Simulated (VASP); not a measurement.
# Mesh, vacuum, cutoff and functional for a single sheet of TiTe2

Wanted: the error that each setting leaves in the work function or ionisation potential of a single sheet of TiTe2.

Method: PBEsol, no spin polarisation; plane waves and PAW (Te, Ti), in the first sound run; inputs show where later runs differ, in VASP 6.6.1.

Most raw output is cut from this account.

## 1. The structure

The cell holds 3 atoms: 2 Te and 1 Ti. Cell: a = 3.777 Å, b = 3.777 Å, c = 18.415 Å, α = 90.0°, β = 90.0°, γ = 120.0°. It derives from TiTe2. 1 sheet cut from a layered arrangement of the crystal. Vacuum lies along c.

Structure file:

```xyz
3
Lattice="3.7770 0.0000 0.0000 -1.8885 3.2710 0.0000 0.0000 0.0000 18.4153" Properties=species:S:1:pos:R:3
Te    1.8885    1.0903   10.9153
Te    0.0000    2.1807    7.5000
Ti    0.0000    0.0000    9.2077
```

## 2. The base run

The base run sets the number that all others are held against.

Contents of INCAR:

```
SYSTEM = TiTe2
PREC = Normal
ENCUT = 350
EDIFF = 1E-06
NELM = 120
ISMEAR = 0
SIGMA = 0.05
LREAL = .FALSE.
ALGO = Normal
GGA = PS
NBANDS = 14
LASPH = .TRUE.
LORBIT = 11
LWAVE = .FALSE.
LCHARG = .FALSE.
KPAR = 4
IDIPOL = 3
LDIPOL = .TRUE.
DIPOL = 0.5 0.5 0.5
LVHAR = .TRUE.
LVACPOTAV = .TRUE.
NEDOS = 1500
```

Contents of POSCAR:

```
TiTe2
1.0
    3.7770000000      0.0000000000      0.0000000000
   -1.8885000000      3.2709779500      0.0000000000
    0.0000000000      0.0000000000     18.4153488000
Te Ti
2 1
Direct
    0.6666666670      0.3333333330      0.5927310370
    0.3333333330      0.6666666670      0.4072689630
    0.0000000000      0.0000000000      0.5000000000
```

Contents of KPOINTS:

```
Automatic mesh
0
Gamma
9 9 1
0 0 0
```

PAW data sets: Te and Ti (PBE family, release 64).

Started as:

```console
> mpirun -np 4 vasp_std
```

Elapsed: 10 s, on 4 MPI ranks of Intel Xeon Platinum 8259CL at 2.50GHz (Skylake/Cascade Lake), shared host; peak memory 0.68 GiB.

This run has no spin polarisation, although Ti can carry a moment. The PAW data sets were made with PBE, which is usual practice but a small mismatch for other functionals. The data set Ti keeps the semicore shell frozen, which is cheaper and a little less accurate.

This step gave:

* electronic cycles: 25
* electrons: 16
* free energy (TOTEN): -17.25 eV
* energy at zero smearing: -17.25 eV
* Fermi energy: -1.314 eV
* metallic: yes
* dipole moment: 0, 0, 0 e·Å
* vacuum levels: 3.675, 3.675 eV
* work functions of the upper and lower face: 4.989, 4.989 eV
* highest filled level below the vacuum: 4.989 eV

Zero at the Fermi level. Planar average of the electrostatic potential against height:

height (Å), planar average of the electrostatic potential (eV) and a bar from the least value:
```
      0.0        5.0 ##############################
      0.5        5.0 ##############################
      1.0        5.0 ##############################
      1.5        5.0 ##############################
      2.0        5.0 ##############################
      2.5        5.0 ##############################
      3.0        5.0 ##############################
      3.5        5.0 ##############################
      4.0        5.0 ##############################
      4.5        5.0 ##############################
      5.0        4.9 ##############################
      5.5        4.8 ##############################
      6.0        4.1 #############################
      6.5        1.6 #########################
      7.0       -8.7 ##########
      7.5      -15.2 
      8.0      -10.0 ########
      8.5       -2.5 ###################
      9.0       -2.4 ###################
      9.5       -2.3 ###################
     10.0       -3.1 ##################
     10.5      -11.5 #####
     11.0      -14.9 
     11.5       -6.7 #############
     12.0        2.3 ##########################
     12.5        4.3 #############################
     13.0        4.8 ##############################
     13.5        5.0 ##############################
     14.0        5.0 ##############################
     14.5        5.0 ##############################
     15.0        5.0 ##############################
     15.5        5.0 ##############################
     16.0        5.0 ##############################
     16.5        5.0 ##############################
     17.0        5.0 ##############################
     17.5        5.0 ##############################
     18.0        5.0 ##############################
```

Density of states in the PAW spheres, an atom over height of the layer and energy from the Fermi level.

Ten even steps from '0' (0.00 states/eV) to '9' (2.28 states/eV), each cell a mean:
```
090
030
010
212
222
373
353
232
222
111
222
222
010
000
000
000
000
000
000
000
000
000
```
Columns: height of the layer (Å) from 7.5 to 10.9; rows upwards: energy from the Fermi level (eV) from -7.9 to 0.5.

Force by atom:

```csv
atom,x (eV/Å),y (eV/Å),z (eV/Å),size
Te1,0.0000,0.0000,-0.0941,0.0941
Te2,0.0000,0.0000,0.0941,0.0941
Ti3,0.0000,0.0000,0.0000,0.0000
```

The highest filled level lies 4.99 eV below the vacuum at the upper face.

The map of layer states is cut here 0.5 eV above the Fermi level, so it leaves out the states above that.

## 3. Another mesh, mesh points along a 3, k-mesh 3×3×1

The mesh decides how well the Fermi level or the band edge is found.

INCAR, as its differences from that of step 2:

```diff
@@ -15,3 +15,3 @@
 LCHARG = .FALSE.
-KPAR = 4
+NCORE = 4
 IDIPOL = 3
@@ -21,2 +21 @@
 LVACPOTAV = .TRUE.
-NEDOS = 1500
```

POSCAR is that of step 2.

Contents of KPOINTS:

```
Automatic mesh
0
Gamma
3 3 1
0 0 0
```

Started as:

```console
> mpirun -np 4 vasp_std
```

Elapsed: 6.8 s, on 4 MPI ranks; peak memory 0.43 GiB; 22 s of CPU time.

Numbers from this step:

| Item | Value |
| --- | --- |
| electronic cycles | 26 |
| free energy (TOTEN) | -17.07 eV |
| energy at zero smearing | -17.06 eV |
| Fermi energy | -1.246 eV |
| vacuum levels | 3.678, 3.678 eV |
| work functions of the upper and lower face | 4.923, 4.923 eV |
| highest filled level below the vacuum | 4.923 eV |

Force by atom:

```csv
atom,x (eV/Å),y (eV/Å),z (eV/Å),size
Te1,0.000,0.000,-0.140,0.140
Te2,0.000,0.000,0.140,0.140
Ti3,0.000,0.000,0.000,0.000
```

Against the base run its depth below the vacuum changes by -0.07 eV and the energy by +63.4 meV an atom.

## 4. Another mesh, mesh points along a 6, k-mesh 6×6×1

INCAR, as its differences from that of step 3:

```diff
@@ -15,3 +15,3 @@
 LCHARG = .FALSE.
-NCORE = 4
+KPAR = 4
 IDIPOL = 3
```

POSCAR is that of step 3.

Contents of KPOINTS:

```
Automatic mesh
0
Gamma
6 6 1
0 0 0
```

Started as:

```console
> mpirun -np 4 vasp_std
```

The job ended after 9.6 s (4 MPI ranks; peak memory 0.64 GiB).

Against the base run its depth below the vacuum changes by +0.07 eV and the energy by +4.7 meV an atom.

## 5. Another mesh, mesh points along a 12, k-mesh 12×12×1

INCAR is that of step 4.

POSCAR is that of step 4.

Contents of KPOINTS:

```
Automatic mesh
0
Gamma
12 12 1
0 0 0
```

Started as:

```console
> mpirun -np 4 vasp_std
```

Run time: 14 s. Hardware: 4 MPI ranks; peak memory 0.72 GiB.

Against the base run its depth below the vacuum changes by +0.01 eV and the energy by -0.9 meV an atom.

## 6. Side by side

Times are for 4 MPI ranks of Intel Xeon Platinum 8259CL at 2.50GHz (Skylake/Cascade Lake), shared host. The runs compared:

```csv
no.,mesh points along a,highest filled level below the vacuum (eV),energy at zero smearing (eV),time,memory (GiB)
1,3,4.923,-17.06,6.8 s,0.43
2,6,5.059,-17.24,9.6 s,0.64
3,12,4.999,-17.26,14 s,0.72
```

## 7. Another vacuum, vacuum width 5

Too little vacuum lets the faces of neighbouring images overlap, and too much only costs plane waves.

INCAR is that of step 5.

Contents of POSCAR:

```
TiTe2
1.0
    3.7770000000      0.0000000000      0.0000000000
   -1.8885000000      3.2709779500      0.0000000000
    0.0000000000      0.0000000000      8.4153487819
Te Ti
2 1
Direct
    0.6666666670      0.3333333330      0.7029237807
    0.3333333330      0.6666666670      0.2970762193
    0.0000000000      0.0000000000      0.5000000000
```

Contents of KPOINTS:

```
Automatic mesh
0
Gamma
9 9 1
0 0 0
```

Started as:

```console
> mpirun -np 4 vasp_std
```

It took 5 s on 4 MPI ranks; peak memory 0.51 GiB; 16 s of CPU time.

This step gave:

- electronic cycles: 16
- free energy (TOTEN): -17.22 eV
- energy at zero smearing: -17.22 eV
- Fermi energy: 3.075 eV

Force by atom:

```csv
atom,x (eV/Å),y (eV/Å),z (eV/Å),size
Te1,0.0000,0.0000,-0.0960,0.0960
Te2,0.0000,0.0000,0.0960,0.0960
Ti3,0.0000,0.0000,0.0000,0.0000
```

The program found no flat vacuum in this gap and printed no vacuum level, so no level below the vacuum can be given.

## 8. Another vacuum, vacuum width 8

INCAR is that of step 7.

Contents of POSCAR:

```
TiTe2
1.0
    3.7770000000      0.0000000000      0.0000000000
   -1.8885000000      3.2709779500      0.0000000000
    0.0000000000      0.0000000000     11.4153487819
Te Ti
2 1
Direct
    0.6666666670      0.3333333330      0.6495945874
    0.3333333330      0.6666666670      0.3504054126
    0.0000000000      0.0000000000      0.5000000000
```

KPOINTS is that of step 7.

Started as:

```console
> mpirun -np 4 vasp_std
```

Run time: 6.6 s. Hardware: 4 MPI ranks; peak memory 0.55 GiB.

Against the base run its depth below the vacuum changes by -0.05 eV and the energy by +0.8 meV an atom.

## 9. Another vacuum, vacuum width 24

INCAR is that of step 8.

Contents of POSCAR:

```
TiTe2
1.0
    3.7770000000      0.0000000000      0.0000000000
   -1.8885000000      3.2709779500      0.0000000000
    0.0000000000      0.0000000000     27.4153487819
Te Ti
2 1
Direct
    0.6666666670      0.3333333330      0.5622889902
    0.3333333330      0.6666666670      0.4377110098
    0.0000000000      0.0000000000      0.5000000000
```

KPOINTS is that of step 8.

Started as:

```console
> mpirun -np 4 vasp_std
```

Run time: 15 s. Hardware: 4 MPI ranks; peak memory 0.83 GiB; 54 s of CPU time.

Against the base run its depth below the vacuum changes by +0.00 eV and the energy by +0.1 meV an atom.

## 10. Comparing the runs

Times are for 4 MPI ranks of Intel Xeon Platinum 8259CL at 2.50GHz (Skylake/Cascade Lake), shared host. The runs compared:

```csv
no.,vacuum width,electronic cycles,free energy (TOTEN) (eV),pressure (GPa),time,memory (GiB)
1,5,16,-17.22,-1.698,5 s,0.51
2,8,19,-17.25,-1.398,6.6 s,0.55
3,24,25,-17.25,-0.5879,15 s,0.83
```

## 11. A lower cutoff, ENCUT 210

A lower cutoff is cheaper, and the test is whether a potential difference survives it better than the total energy.

INCAR, as its differences from that of step 9:

```diff
@@ -2,3 +2,3 @@
 PREC = Normal
-ENCUT = 350
+ENCUT = 210
 EDIFF = 1E-06
```

Contents of POSCAR:

```
TiTe2
1.0
    3.7770000000      0.0000000000      0.0000000000
   -1.8885000000      3.2709779500      0.0000000000
    0.0000000000      0.0000000000     18.4153488000
Te Ti
2 1
Direct
    0.6666666670      0.3333333330      0.5927310370
    0.3333333330      0.6666666670      0.4072689630
    0.0000000000      0.0000000000      0.5000000000
```

KPOINTS is that of step 9.

Started as:

```console
> mpirun -np 4 vasp_std
```

The job ended after 7 s (4 MPI ranks; peak memory 0.53 GiB).

Numbers from this step:

* free energy (TOTEN): -17.26 eV
* Fermi energy: -1.313 eV
* vacuum levels: 3.676, 3.676 eV
* work functions of the upper and lower face: 4.989, 4.989 eV
* highest filled level below the vacuum: 4.989 eV

Against the base run its depth below the vacuum changes by -0.00 eV and the energy by -0.3 meV an atom.

## 12. A lower cutoff, ENCUT 280

INCAR, as its differences from that of step 11:

```diff
@@ -2,3 +2,3 @@
 PREC = Normal
-ENCUT = 210
+ENCUT = 280
 EDIFF = 1E-06
```

POSCAR is that of step 11.

KPOINTS is that of step 11.

Started as:

```console
> mpirun -np 4 vasp_std
```

Run time: 7.6 s. Hardware: 4 MPI ranks; peak memory 0.59 GiB.

Numbers from this step:

```yaml
electronic_cycles: 24
free_energy_toten: -17.25 eV
fermi_energy: -1.314 eV
vacuum_levels: 3.675, 3.675 eV
```

Against the base run its depth below the vacuum changes by -0.00 eV and the energy by -0.0 meV an atom.

## 13. Another smearing width, SIGMA 0.02

The width trades sharpness at the Fermi level against the mesh needed.

INCAR, as its differences from that of step 12:

```diff
@@ -2,3 +2,3 @@
 PREC = Normal
-ENCUT = 280
+ENCUT = 350
 EDIFF = 1E-06
@@ -6,3 +6,3 @@
 ISMEAR = 0
-SIGMA = 0.05
+SIGMA = 0.02
 LREAL = .FALSE.
```

POSCAR is that of step 12.

KPOINTS is that of step 12.

Started as:

```console
> mpirun -np 4 vasp_std
```

Wall time 11 s (4 MPI ranks); peak memory 0.67 GiB.

This step gave:

```
electronic cycles                          : 25
Fermi energy                               : -1.297 eV
vacuum levels                              : 3.676, 3.676 eV
work functions of the upper and lower face : 4.973, 4.973 eV
highest filled level below the vacuum      : 4.973 eV
```

Against the base run its depth below the vacuum changes by -0.02 eV and the energy by +0.2 meV an atom.

## 14. Another smearing width, SIGMA 0.4

INCAR, as its differences from that of step 13:

```diff
@@ -6,3 +6,3 @@
 ISMEAR = 0
-SIGMA = 0.02
+SIGMA = 0.4
 LREAL = .FALSE.
```

POSCAR is that of step 13.

KPOINTS is that of step 13.

Started as:

```console
> mpirun -np 4 vasp_std
```

It took 11 s on 4 MPI ranks; peak memory 0.68 GiB; 36 s of CPU time.

This step gave:

* electronic cycles: 23
* free energy (TOTEN): -17.31 eV
* Fermi energy: -1.365 eV
* vacuum levels: 3.675, 3.675 eV
* work functions of the upper and lower face: 5.04, 5.04 eV
* highest filled level below the vacuum: 5.04 eV

Against the base run its depth below the vacuum changes by +0.05 eV and the energy by +0.1 meV an atom.

## 15. Another level, functional LDA, disp none

This step: LDA, no spin polarisation; plane waves and PAW (Te, Ti) (VASP 6.6.1).

Beside the numerical settings stands the choice of exchange and correlation.

INCAR, as its differences from that of step 14:

```diff
@@ -6,6 +6,6 @@
 ISMEAR = 0
-SIGMA = 0.4
+SIGMA = 0.05
 LREAL = .FALSE.
 ALGO = Normal
-GGA = PS
+GGA = CA
 NBANDS = 14
```

POSCAR is that of step 14.

KPOINTS is that of step 14.

Started as:

```console
> mpirun -np 4 vasp_std
```

The job ended after 8 s (4 MPI ranks; peak memory 0.6 GiB).

The PAW data sets were made with PBE, though LDA sets exist; this is a small mismatch.

This step gave:

| Quantity | Value |
| --- | --- |
| electronic cycles | 24 |
| free energy (TOTEN) | -17.97 eV |
| energy at zero smearing | -17.97 eV |
| Fermi energy | -1.505 eV |
| vacuum levels | 3.692, 3.692 eV |
| work functions of the upper and lower face | 5.197, 5.197 eV |
| highest filled level below the vacuum | 5.197 eV |

Force by atom:

```csv
atom,x (eV/Å),y (eV/Å),z (eV/Å),size
Te1,0.000,0.000,-0.284,0.284
Te2,0.000,0.000,0.284,0.284
Ti3,0.000,0.000,0.000,0.000
```

Against the base run its depth below the vacuum changes by +0.21 eV.

## 16. Another level, functional PBE, disp none

This step: PBE, no spin polarisation; plane waves and PAW (Te, Ti) (VASP 6.6.1).

INCAR, as its differences from that of step 15:

```diff
@@ -9,3 +9,3 @@
 ALGO = Normal
-GGA = CA
+GGA = PE
 NBANDS = 14
```

POSCAR is that of step 15.

KPOINTS is that of step 15.

Started as:

```console
> mpirun -np 4 vasp_std
```

Run time: 9.8 s. Hardware: 4 MPI ranks; peak memory 0.68 GiB; 36 s of CPU time.

Against the base run its depth below the vacuum changes by -0.08 eV.

(Part 1 of 2 ends here.)

[Lines on the potential files, build, host, timing and source positions are cut from VASP's logs without a mark.]

[Logs are printed without paths, hosts, clocks, repeated set-up lines and the standing remarks that a program may print on its own settings, such as how far it seeks lower states.]

[Hosts, paths, dates, database ids (printed as entryN), source tags and the programs' standing remarks are cut or masked in the printed files.]

[Runs that stopped without an error message from VASP are left out.]

[In band tables of VASP the shares of atoms and orbitals are scaled to a sum of 1 inside the atoms' spheres.]
